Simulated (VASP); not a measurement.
## CuPd (Skaergaardite): accuracy against cost in the PAW data sets and SCF solver

How sensitive are energy, pressure and forces of CuPd (Skaergaardite) to the PAW data sets and SCF solver? The atoms are off their equilibrium sites, so that forces can be compared too. The series runs use r2SCAN. The PAW data sets tried: minimal 64: Cu Pd; recommended 54: Cu Pd; materialsproject 64: Cu_pv Pd; semicore 64: Cu_pv Pd_pv; gw 64: Cu_sv_GW Pd_sv_GW. The SCF solver tried: ALGO = Normal; ALGO = Fast; ALGO = VeryFast; ALGO = All; ALGO = Damped; AMIX = 0.1, BMIX = 0.01; AMIX = 0.8; IMIX = 1, AMIX = 0.2. The atoms of the start are displaced at random from the sites of a Pm-3m cell.

Calculated with VASP 6.6.1; r2SCAN; plane waves and PAW (Cu, Pd), in the first sound run; inputs show where later runs differ.

The database entry behind the starting cell differs from later determinations by our own check (about 0.35 % long), so it need not match the best structure at ambient conditions.

## 1. Set-up

The structure is monoclinic, space group Cm (No. 8). That holds within 0.01 Å; VASP, at its tighter tolerance, finds 1 operation. Conventional cell: a = 4.226 Å, b = 4.226 Å, c = 2.988 Å, α = 90.00°, β = 90.00°, γ = 90.00°. Nearest to Cu lie 8 Pd at 2.54 to 2.64 Å. Nearest to Pd lie 8 Cu at 2.54 to 2.64 Å. Farther neighbours are not listed. That group holds within 0.01 Å; judged at 0.001 Å it is P1 (No. 1).

## 2. PAW data sets: minimal 64: Cu Pd

Data sets differ in which electrons are valence and how hard the partial waves are. r2SCAN adds the kinetic-energy density, costs more than a GGA and is run with LASPH.

The input, INCAR:

```
SYSTEM = CuPd
PREC = Accurate
ENCUT = 400
EDIFF = 1E-06
NELM = 100
ISMEAR = -1
SIGMA = 0.05
LREAL = .FALSE.
ALGO = Normal
METAGGA = R2SCAN
LASPH = .TRUE.
NBANDS = 16
LORBIT = 11
LWAVE = .FALSE.
LCHARG = .FALSE.
KPAR = 2
ISIF = 2
```

The input, POSCAR:

```
CuPd
1.0
    2.9880000000      0.0000000000      0.0000000000
    0.0000000000      2.9880000000      0.0000000000
    0.0000000000      0.0000000000      2.9880000000
Cu Pd
1 1
Direct
   -0.0004850000     -0.0106670000      0.0069510000
    0.4860310000      0.4876470000      0.4945850000
```

The input, KPOINTS:

```
Automatic mesh
0
Gamma
9 9 9
0 0 0
```

The projector-augmented-wave data sets are Cu and Pd (PBE family, release 64).

On the command line:

```sh
$ mpirun -np 2 vasp_std
```

The log of the run:

```text
[banner, memory and clock lines left out]
running    2 mpi-ranks, on    1 nodes
 distrk:  each k-point on    1 cores,    2 groups
 distr:  one band on    1 cores,    1 groups

 POSCAR found type information on POSCAR CuPd
 POSCAR found :  2 types and       2 ions
|                                                                             |
|               ----> ADVICE to this user running VASP <----                  |
|                                                                             |
|     You enforced a specific xc type in the INCAR file but a different       |
|     [... a line on the potential file left out ...]
|     I HOPE YOU KNOW WHAT YOU ARE DOING!                                     |
|                                                                             |

 LDA part: xc-table for (None), standard interpolation
 POSCAR, INCAR and KPOINTS ok, starting setup
 FFT: planning ... GRIDC
 FFT: planning ... GRID_SOFT
 FFT: planning ... GRID
 WAVECAR not read
 entering main loop
       N       E                     dE             d eps       ncg     rms          rms(c)
DAV:   1     0.697615557824E+02    0.69762E+02   -0.91985E+03 12584   0.157E+03
DAV:   2    -0.369169648839E+02   -0.10668E+03   -0.10078E+03 11944   0.272E+02
DAV:   3    -0.396483279494E+02   -0.27314E+01   -0.26857E+01 14656   0.538E+01
DAV:   4    -0.396940839120E+02   -0.45756E-01   -0.45743E-01 14352   0.548E+00
DAV:   5    -0.396959263109E+02   -0.18424E-02   -0.18424E-02 17296   0.113E+00    0.124E+01
DAV:   6    -0.357097572797E+02    0.39862E+01   -0.23727E+01 11680   0.170E+02    0.838E+00
DAV:   7    -0.340242221190E+02    0.16855E+01   -0.42775E+00 14528   0.952E+01    0.279E+00
DAV:   8    -0.340302263343E+02   -0.60042E-02   -0.24792E-01 14440   0.560E+00    0.171E+00
DAV:   9    -0.340306217012E+02   -0.39537E-03   -0.74798E-02 14680   0.578E+00    0.733E-01
DAV:  10    -0.340236763667E+02    0.69453E-02   -0.65276E-03 16640   0.216E+00    0.367E-01
DAV:  11    -0.340221053280E+02    0.15710E-02   -0.68962E-03 12824   0.285E+00    0.440E-02
DAV:  12    -0.340222431952E+02   -0.13787E-03   -0.43527E-04 16496   0.262E-01    0.257E-02
DAV:  13    -0.340222473099E+02   -0.41147E-05   -0.11919E-05 16808   0.609E-02    0.119E-02
DAV:  14    -0.340222481670E+02   -0.85716E-06   -0.99143E-06 15360   0.157E-01
   1 F= -.34022248E+02 E0= -.34015756E+02  d E =-.129853E-01
```

Elapsed: 68 s, on 2 MPI ranks of Intel Xeon 6975P-C (Granite Rapids), shared host; peak memory 0.43 GiB; 2.2 min of CPU time.

The logs omit lines about the potential files and the build; timing stands in the text.

OUTCAR, selected parts (step 2):

```text
ion  position               nearest neighbor table
   1  1.000  0.989  0.007-   2 2.54   2 2.55   2 2.58   2 2.59   2 2.59   2 2.59   2 2.63   2 2.64

  LATTYP: Found a simple cubic cell.
 ALAT       =     2.9880000000

 Subroutine GETGRP returns: Found  1 space group operations
 (whereof  1 operations were pure point group operations)

The static configuration has the point symmetry C_1 .

 Found    365 irreducible k-points:

   k-points           NKPTS =    365   k-points in BZ     NKDIM =    365   number of bands    NBANDS=     16

   dimension x,y,z NGX =    20 NGY =   20 NGZ =   20
   dimension x,y,z NGXF=    40 NGYF=   40 NGZF=   40

   ENCUT  =  400.0 eV  29.40 Ry    5.42 a.u.   4.87  4.87  4.87*2*pi/ulx,y,z

   NELECT =      21.0000    total number of electrons

 k-points in reciprocal lattice and weights: Automatic mesh
   0.00000000  0.00000000  0.00000000       0.001
   0.11111111  0.00000000  0.00000000       0.003
   0.00000000  0.11111111  0.00000000       0.003
   0.00000000  0.00000000  0.11111111       0.003
   0.22222222  0.00000000  0.00000000       0.003
   0.00000000  0.22222222  0.00000000       0.003
   0.00000000  0.00000000  0.22222222       0.003
   0.33333333  0.00000000  0.00000000       0.003
   0.00000000  0.33333333  0.00000000       0.003
[...]
-0.44444444 -0.44444444  0.44444444       0.003
   0.44444444 -0.44444444  0.44444444       0.003

 average (electrostatic) potential at core
       1 -67.6241       2 -76.6120

 E-fermi :   8.1657

 k-point     1 :       0.0000    0.0000    0.0000
  band No.  band energies     occupation
    ...
      7       6.9913      2.00000
      8       7.0001      2.00000
      9       8.0135      1.90919
     10       8.0149      1.90668
     11       8.0279      1.88053
     12      17.6757      0.00000
     13      17.6856      0.00000
     14      17.6880      0.00000
     15      24.7395      0.00000
     16      24.7444      0.00000

 k-point     2 :       0.1111    0.0000    0.0000
  band No.  band energies     occupation
    ...
      7       6.8985      2.00000
      8       7.0318      2.00000
      9       7.8039      1.99856
     10       7.8057      1.99851
     11       7.9538      1.97153
     12      16.2665      0.00000
     13      18.1666      0.00000
     14      18.1751      0.00000
     15      24.5816      0.00000
     16      25.1791      0.00000

 k-point     3 :       0.0000    0.1111    0.0000
  band No.  band energies     occupation
    ...
      7       6.8884      2.00000
      8       7.0386      2.00000
      9       7.8059      1.99850
     10       7.8142      1.99823
     11       7.9480      1.97464
     12      16.2575      0.00000
     13      18.1752      0.00000
     14      18.1778      0.00000
     15      24.5778      0.00000
     16      25.1706      0.00000

  Total       -0.3204315     -0.2585924     -0.2895956      0.0044637      0.0053895      0.0357177
  in kB      -19.2443829    -15.5304665    -17.3924513      0.2680777      0.3236788      2.1451210
  external PRESSURE =     -17.3891002 kB  Pullay stress =       0.0000000 kB

  energy-cutoff  :      400.00
  volume of cell :       26.68
      direct lattice vectors                 reciprocal lattice vectors
     2.988000000  0.000000000  0.000000000     0.334672021  0.000000000  0.000000000
     0.000000000  2.988000000  0.000000000     0.000000000  0.334672021  0.000000000
     0.000000000  0.000000000  2.988000000     0.000000000  0.000000000  0.334672021

 POSITION                                       TOTAL-FORCE (eV/Angst)
 -----------------------------------------------------------------------------------
      2.98655      2.95613      0.02077        -0.262706     -0.034360     -0.239208
      1.45226      1.45709      1.47782         0.262706      0.034360      0.239208
 -----------------------------------------------------------------------------------
    total drift:                               -0.000546     -0.002637      0.002064

  FREE ENERGIE OF THE ION-ELECTRON SYSTEM (eV)
  ---------------------------------------------------
  free  energy   TOTEN  =       -34.0222481670 eV

  energy  without entropy=      -34.0092628660  energy(sigma->0) =      -34.01575552

 total charge
# of ion       s       p       d       tot
------------------------------------------
    1        0.449   0.352   9.220  10.021
    2        0.492   0.457   8.591   9.540
--------------------------------------------------
tot          0.941   0.809  17.811  19.561

[... 3 further parts left out ...]
```

This run has no spin polarisation. Its electron count is odd, so without a moment it is a metal by construction. The k-mesh is coarse for a metal. The PAW data sets were made with PBE, which is usual practice but a small mismatch for other functionals.

This step gave:

| Property | Result |
| --- | --- |
| SCF cycles | 14 |
| electrons | 21 |
| bands | 16 |
| irreducible k-points | 365 |
| symmetry operations | 1 |
| free energy (TOTEN) | -34.02 eV |
| energy at zero smearing | -34.02 eV |
| Fermi energy | 8.166 eV |
| pressure | -1.739 GPa |
| metallic | yes |

The series starts at -17.0079 eV an atom and -1.74 GPa, after 14 cycles in 68 s.

## 3. PAW data sets: recommended 54: Cu Pd

INCAR is that of step 2.

POSCAR is that of step 2.

KPOINTS is that of step 2.

The projector-augmented-wave data sets are Cu and Pd (PBE family, release 54).

On the command line:

```sh
$ mpirun -np 2 vasp_std
```

The log of the run:

```text
[banner, memory and clock lines left out]
running    2 mpi-ranks, on    1 nodes
[...]
[... a notice as in an earlier step ...]

 LDA part: xc-table for (None), standard interpolation
 POSCAR, INCAR and KPOINTS ok, starting setup
[...]
entering main loop
       N       E                     dE             d eps       ncg     rms          rms(c)
[... 14 cycles as in an earlier step ...]
   1 F= -.34022248E+02 E0= -.34015756E+02  d E =-.129853E-01
```

Elapsed: 68 s, on 2 MPI ranks; peak memory 0.43 GiB; 2.2 min of CPU time.

OUTCAR, selected parts (step 3):

```text
[... 6 parts as in an earlier step ...]

[... 1 further part left out ...]
[key lines of the parts left out:]
E-fermi :   8.1657
```

With 21 valence electrons the pressure is -1.74 GPa, +0.00 GPa from the first of the series, after 14 cycles in 68 s.

## 4. PAW data sets: materialsproject 64: Cu pv Pd

This step: r2SCAN; plane waves and PAW (Cu_pv, Pd) (VASP 6.6.1).

Changes to INCAR since step 3:

```diff
@@ -2,3 +2,3 @@
 PREC = Accurate
-ENCUT = 400
+ENCUT = 480
 EDIFF = 1E-06
@@ -11,3 +11,3 @@
 LASPH = .TRUE.
-NBANDS = 16
+NBANDS = 19
 LORBIT = 11
```

POSCAR is that of step 3.

KPOINTS is that of step 3.

Potentials, in the order of the species: Cu_pv and Pd (PBE family, release 64).

On the command line:

```sh
$ mpirun -np 2 vasp_std
```

The log of the run:

```text
[... set-up lines as in an earlier step ...]
 entering main loop
       N       E                     dE             d eps       ncg     rms          rms(c)
DAV:   1     0.189067742726E+03    0.18907E+03   -0.16852E+04 15097   0.174E+03
DAV:   2    -0.351016973970E+02   -0.22417E+03   -0.21772E+03 14043   0.443E+02
DAV:   3    -0.411300579186E+02   -0.60284E+01   -0.59866E+01 15368   0.882E+01
DAV:   4    -0.412292892007E+02   -0.99231E-01   -0.99205E-01 15724   0.104E+01
[...]
DAV:  13    -0.340341804779E+02    0.14129E-03   -0.41980E-04 15190   0.242E-01    0.901E-03
DAV:  14    -0.340341853818E+02   -0.49039E-05   -0.70274E-06 14623   0.383E-02    0.506E-03
DAV:  15    -0.340341845427E+02    0.83915E-06   -0.48539E-07  8153   0.162E-02
   1 F= -.34034185E+02 E0= -.34027593E+02  d E =-.131834E-01
```

Elapsed: 80 s, on 2 MPI ranks; peak memory 0.54 GiB; 2.6 min of CPU time.

OUTCAR, selected parts (step 4):

```text
  Total       -0.2782365     -0.1937295     -0.2354568      0.0045889      0.0056695      0.0326451
  in kB      -16.7102510    -11.6349499    -14.1409971      0.2755989      0.3404943      1.9605928
  external PRESSURE =     -14.1620660 kB  Pullay stress =       0.0000000 kB

 POSITION                                       TOTAL-FORCE (eV/Angst)
 -----------------------------------------------------------------------------------
      2.98655      2.95613      0.02077        -0.262736     -0.032985     -0.242702
      1.45226      1.45709      1.47782         0.262736      0.032985      0.242702
 -----------------------------------------------------------------------------------
    total drift:                               -0.000118      0.000123     -0.003347

  FREE ENERGIE OF THE ION-ELECTRON SYSTEM (eV)
  ---------------------------------------------------
  free  energy   TOTEN  =       -34.0341845427 eV

  energy  without entropy=      -34.0210010957  energy(sigma->0) =      -34.02759282

[... 3 further parts left out ...]
[key lines of the parts left out:]
E-fermi :   7.8641
```

With 27 valence electrons the pressure is -1.42 GPa, +0.32 GPa from the first of the series, after 15 cycles in 80 s.

## 5. PAW data sets: semicore 64: Cu pv Pd pv

This step: r2SCAN; plane waves and PAW (Cu_pv, Pd_pv) (VASP 6.6.1).

Changes to INCAR since step 4:

```diff
@@ -11,3 +11,3 @@
 LASPH = .TRUE.
-NBANDS = 19
+NBANDS = 22
 LORBIT = 11
```

POSCAR is that of step 4.

KPOINTS is that of step 4.

PAW data sets: Cu_pv and Pd_pv (PBE family, release 64).

On the command line:

```sh
$ mpirun -np 2 vasp_std
```

The log of the run:

```text
[... set-up lines as in an earlier step ...]
 entering main loop
       N       E                     dE             d eps       ncg     rms          rms(c)
DAV:   1     0.315228264113E+03    0.31523E+03   -0.20888E+04 16508   0.198E+03
DAV:   2    -0.318602886042E+02   -0.34709E+03   -0.33457E+03 16438   0.557E+02
DAV:   3    -0.424963194929E+02   -0.10636E+02   -0.10463E+02 18274   0.117E+02
DAV:   4    -0.426364972775E+02   -0.14018E+00   -0.14015E+00 17950   0.126E+01
[...]
DAV:  12    -0.340273708379E+02   -0.19214E-03   -0.11067E-03 18340   0.361E-01    0.660E-02
DAV:  13    -0.340273354647E+02    0.35373E-04   -0.85221E-05 18388   0.203E-01    0.137E-02
DAV:  14    -0.340273357238E+02   -0.25904E-06   -0.93807E-06 17962   0.332E-02
   1 F= -.34027336E+02 E0= -.34020845E+02  d E =-.129811E-01
```

It took 88 s on 2 MPI ranks; peak memory 0.56 GiB.

OUTCAR, selected parts (step 5):

```text
  Total       -0.3174204     -0.2328741     -0.2747856      0.0046668      0.0056665      0.0328649
  in kB      -19.0635439    -13.9858876    -16.5029933      0.2802748      0.3403151      1.9737913
  external PRESSURE =     -16.5174749 kB  Pullay stress =       0.0000000 kB

 POSITION                                       TOTAL-FORCE (eV/Angst)
 -----------------------------------------------------------------------------------
      2.98655      2.95613      0.02077        -0.261976     -0.033068     -0.241440
      1.45226      1.45709      1.47782         0.261976      0.033068      0.241440
 -----------------------------------------------------------------------------------
    total drift:                                0.000473      0.000548     -0.003949

  FREE ENERGIE OF THE ION-ELECTRON SYSTEM (eV)
  ---------------------------------------------------
  free  energy   TOTEN  =       -34.0273357238 eV

  energy  without entropy=      -34.0143546136  energy(sigma->0) =      -34.02084517

[... 1 part as in an earlier step ...]

[... 2 further parts left out ...]
[key lines of the parts left out:]
E-fermi :   7.7559
```

With 33 valence electrons the pressure is -1.65 GPa, +0.09 GPa from the first of the series, after 14 cycles in 88 s.

## 6. PAW data sets: GW 64: Cu sv GW Pd sv GW

This step: r2SCAN; plane waves and PAW (Cu_sv_GW, Pd_sv_GW) (VASP 6.6.1).

Changes to INCAR since step 5:

```diff
@@ -2,3 +2,3 @@
 PREC = Accurate
-ENCUT = 480
+ENCUT = 610
 EDIFF = 1E-06
@@ -11,3 +11,3 @@
 LASPH = .TRUE.
-NBANDS = 22
+NBANDS = 24
 LORBIT = 11
```

POSCAR is that of step 5.

KPOINTS is that of step 5.

Potentials, in the order of the species: Cu_sv_GW and Pd_sv_GW (PBE family, release 64).

On the command line:

```sh
$ mpirun -np 2 vasp_std
```

The log of the run:

```text
[... set-up lines as in an earlier step ...]
 entering main loop
       N       E                     dE             d eps       ncg     rms          rms(c)
DAV:   1     0.661185038691E+03    0.66119E+03   -0.25719E+04 25136   0.429E+03
DAV:   2     0.135629971433E+02   -0.64762E+03   -0.62640E+03 26712   0.132E+03
DAV:   3    -0.445164708276E+02   -0.58079E+02   -0.57317E+02 28768   0.370E+02
DAV:   4    -0.475915112111E+02   -0.30750E+01   -0.30645E+01 25544   0.844E+01
[...]
DAV:  15    -0.325876659492E+02   -0.71755E-05   -0.98347E-07 15320   0.226E-02    0.470E-03
DAV:  16    -0.325876691456E+02   -0.31964E-05   -0.36975E-07 13680   0.213E-02    0.419E-03
DAV:  17    -0.325876694398E+02   -0.29416E-06   -0.13114E-07 12808   0.124E-02
   1 F= -.32587669E+02 E0= -.32581217E+02  d E =-.129058E-01
```

Wall time 2.5 min (2 MPI ranks); peak memory 0.98 GiB.

From OUTCAR (step 6):

```text
  Total       -0.6024378     -0.5941616     -0.6163303      0.0047796      0.0049426      0.0335839
  in kB      -36.1810362    -35.6839867    -37.0153873      0.2870524      0.2968419      2.0169752
  external PRESSURE =     -36.2934701 kB  Pullay stress =       0.0000000 kB

 POSITION                                       TOTAL-FORCE (eV/Angst)
 -----------------------------------------------------------------------------------
      2.98655      2.95613      0.02077        -0.259617     -0.031257     -0.220447
      1.45226      1.45709      1.47782         0.259617      0.031257      0.220447
 -----------------------------------------------------------------------------------
    total drift:                               -0.006938      0.002809      0.026311

  FREE ENERGIE OF THE ION-ELECTRON SYSTEM (eV)
  ---------------------------------------------------
  free  energy   TOTEN  =       -32.5876694398 eV

  energy  without entropy=      -32.5747636108  energy(sigma->0) =      -32.58121653

[... 3 further parts left out ...]
[key lines of the parts left out:]
E-fermi :   7.4271
```

With 37 valence electrons the pressure is -3.63 GPa, -1.89 GPa from the first of the series, after 17 cycles in 2.5 min.

## 7. The PAW data sets series as a table

This step: convergence of r2SCAN results with the datasets; plane waves and PAW (VASP 6.6.1).

This step runs nothing: it gathers the runs above.

Differences are taken from the run with minimal 64: Cu Pd. Results of the series, by row:

```
                              setting     status  pressure (GPa)  largest force difference (meV/Å)  SCF cycles  wall time (s)
            minimal 64: Cu Pd, 400 eV  converged          -1.739                                 0          14             68
        recommended 54: Cu Pd, 400 eV  converged          -1.739                                 0          14             68
materialsproject 64: Cu_pv Pd, 480 eV  converged          -1.416                             3.494          15             80
     semicore 64: Cu_pv Pd_pv, 480 eV  converged          -1.652                             2.232          14             88
     gw 64: Cu_sv_GW Pd_sv_GW, 610 eV  converged          -3.629                             18.76          17            150
```

## 8. SCF solver: ALGO = Normal

This step: r2SCAN; plane waves and PAW (Cu, Pd) (VASP 6.6.1).

All solvers should reach one answer; they differ in cycles and robustness.

Changes to INCAR since step 6:

```diff
@@ -2,3 +2,3 @@
 PREC = Accurate
-ENCUT = 610
+ENCUT = 400
 EDIFF = 1E-06
@@ -11,3 +11,3 @@
 LASPH = .TRUE.
-NBANDS = 24
+NBANDS = 16
 LORBIT = 11
```

POSCAR is that of step 6.

KPOINTS is that of step 6.

PAW data sets: Cu and Pd (PBE family, release 64).

On the command line:

```sh
$ mpirun -np 2 vasp_std
```

The log of the run:

```text
[... set-up lines as in an earlier step ...]
 entering main loop
       N       E                     dE             d eps       ncg     rms          rms(c)
[... 14 cycles as in an earlier step ...]
   1 F= -.34022248E+02 E0= -.34015756E+02  d E =-.129853E-01
```

Wall time 68 s (2 MPI ranks); peak memory 0.43 GiB; 2.2 min of CPU time.

From OUTCAR (step 8):

```text
   NELECT =      21.0000    total number of electrons

 E-fermi :   8.1657

[... 20 parts as in an earlier step ...]

[... 2 further parts left out ...]
```

This step gave:

* SCF cycles: 14
* electrons: 21
* bands: 16
* free energy (TOTEN): -34.02 eV
* energy at zero smearing: -34.02 eV
* Fermi energy: 8.166 eV
* pressure: -1.739 GPa

The series starts at -17.0079 eV an atom and -1.74 GPa, after 14 cycles in 68 s.

[end of part 1 of 3]

[Lines on the potential files, build, host, timing and source positions are cut from VASP's logs without a mark.]

[Logs are printed without paths, hosts, clocks, repeated set-up lines and the standing remarks that a program may print on its own settings, such as how far it seeks lower states.]

[Hosts, paths, dates, database ids (printed as entryN), source tags and the programs' standing remarks are cut or masked in the printed files.]

[A measured line is paired with the nearest computed mode of its activity, which favours agreement.]

[In band tables of VASP the shares of atoms and orbitals are scaled to a sum of 1 inside the atoms' spheres.]
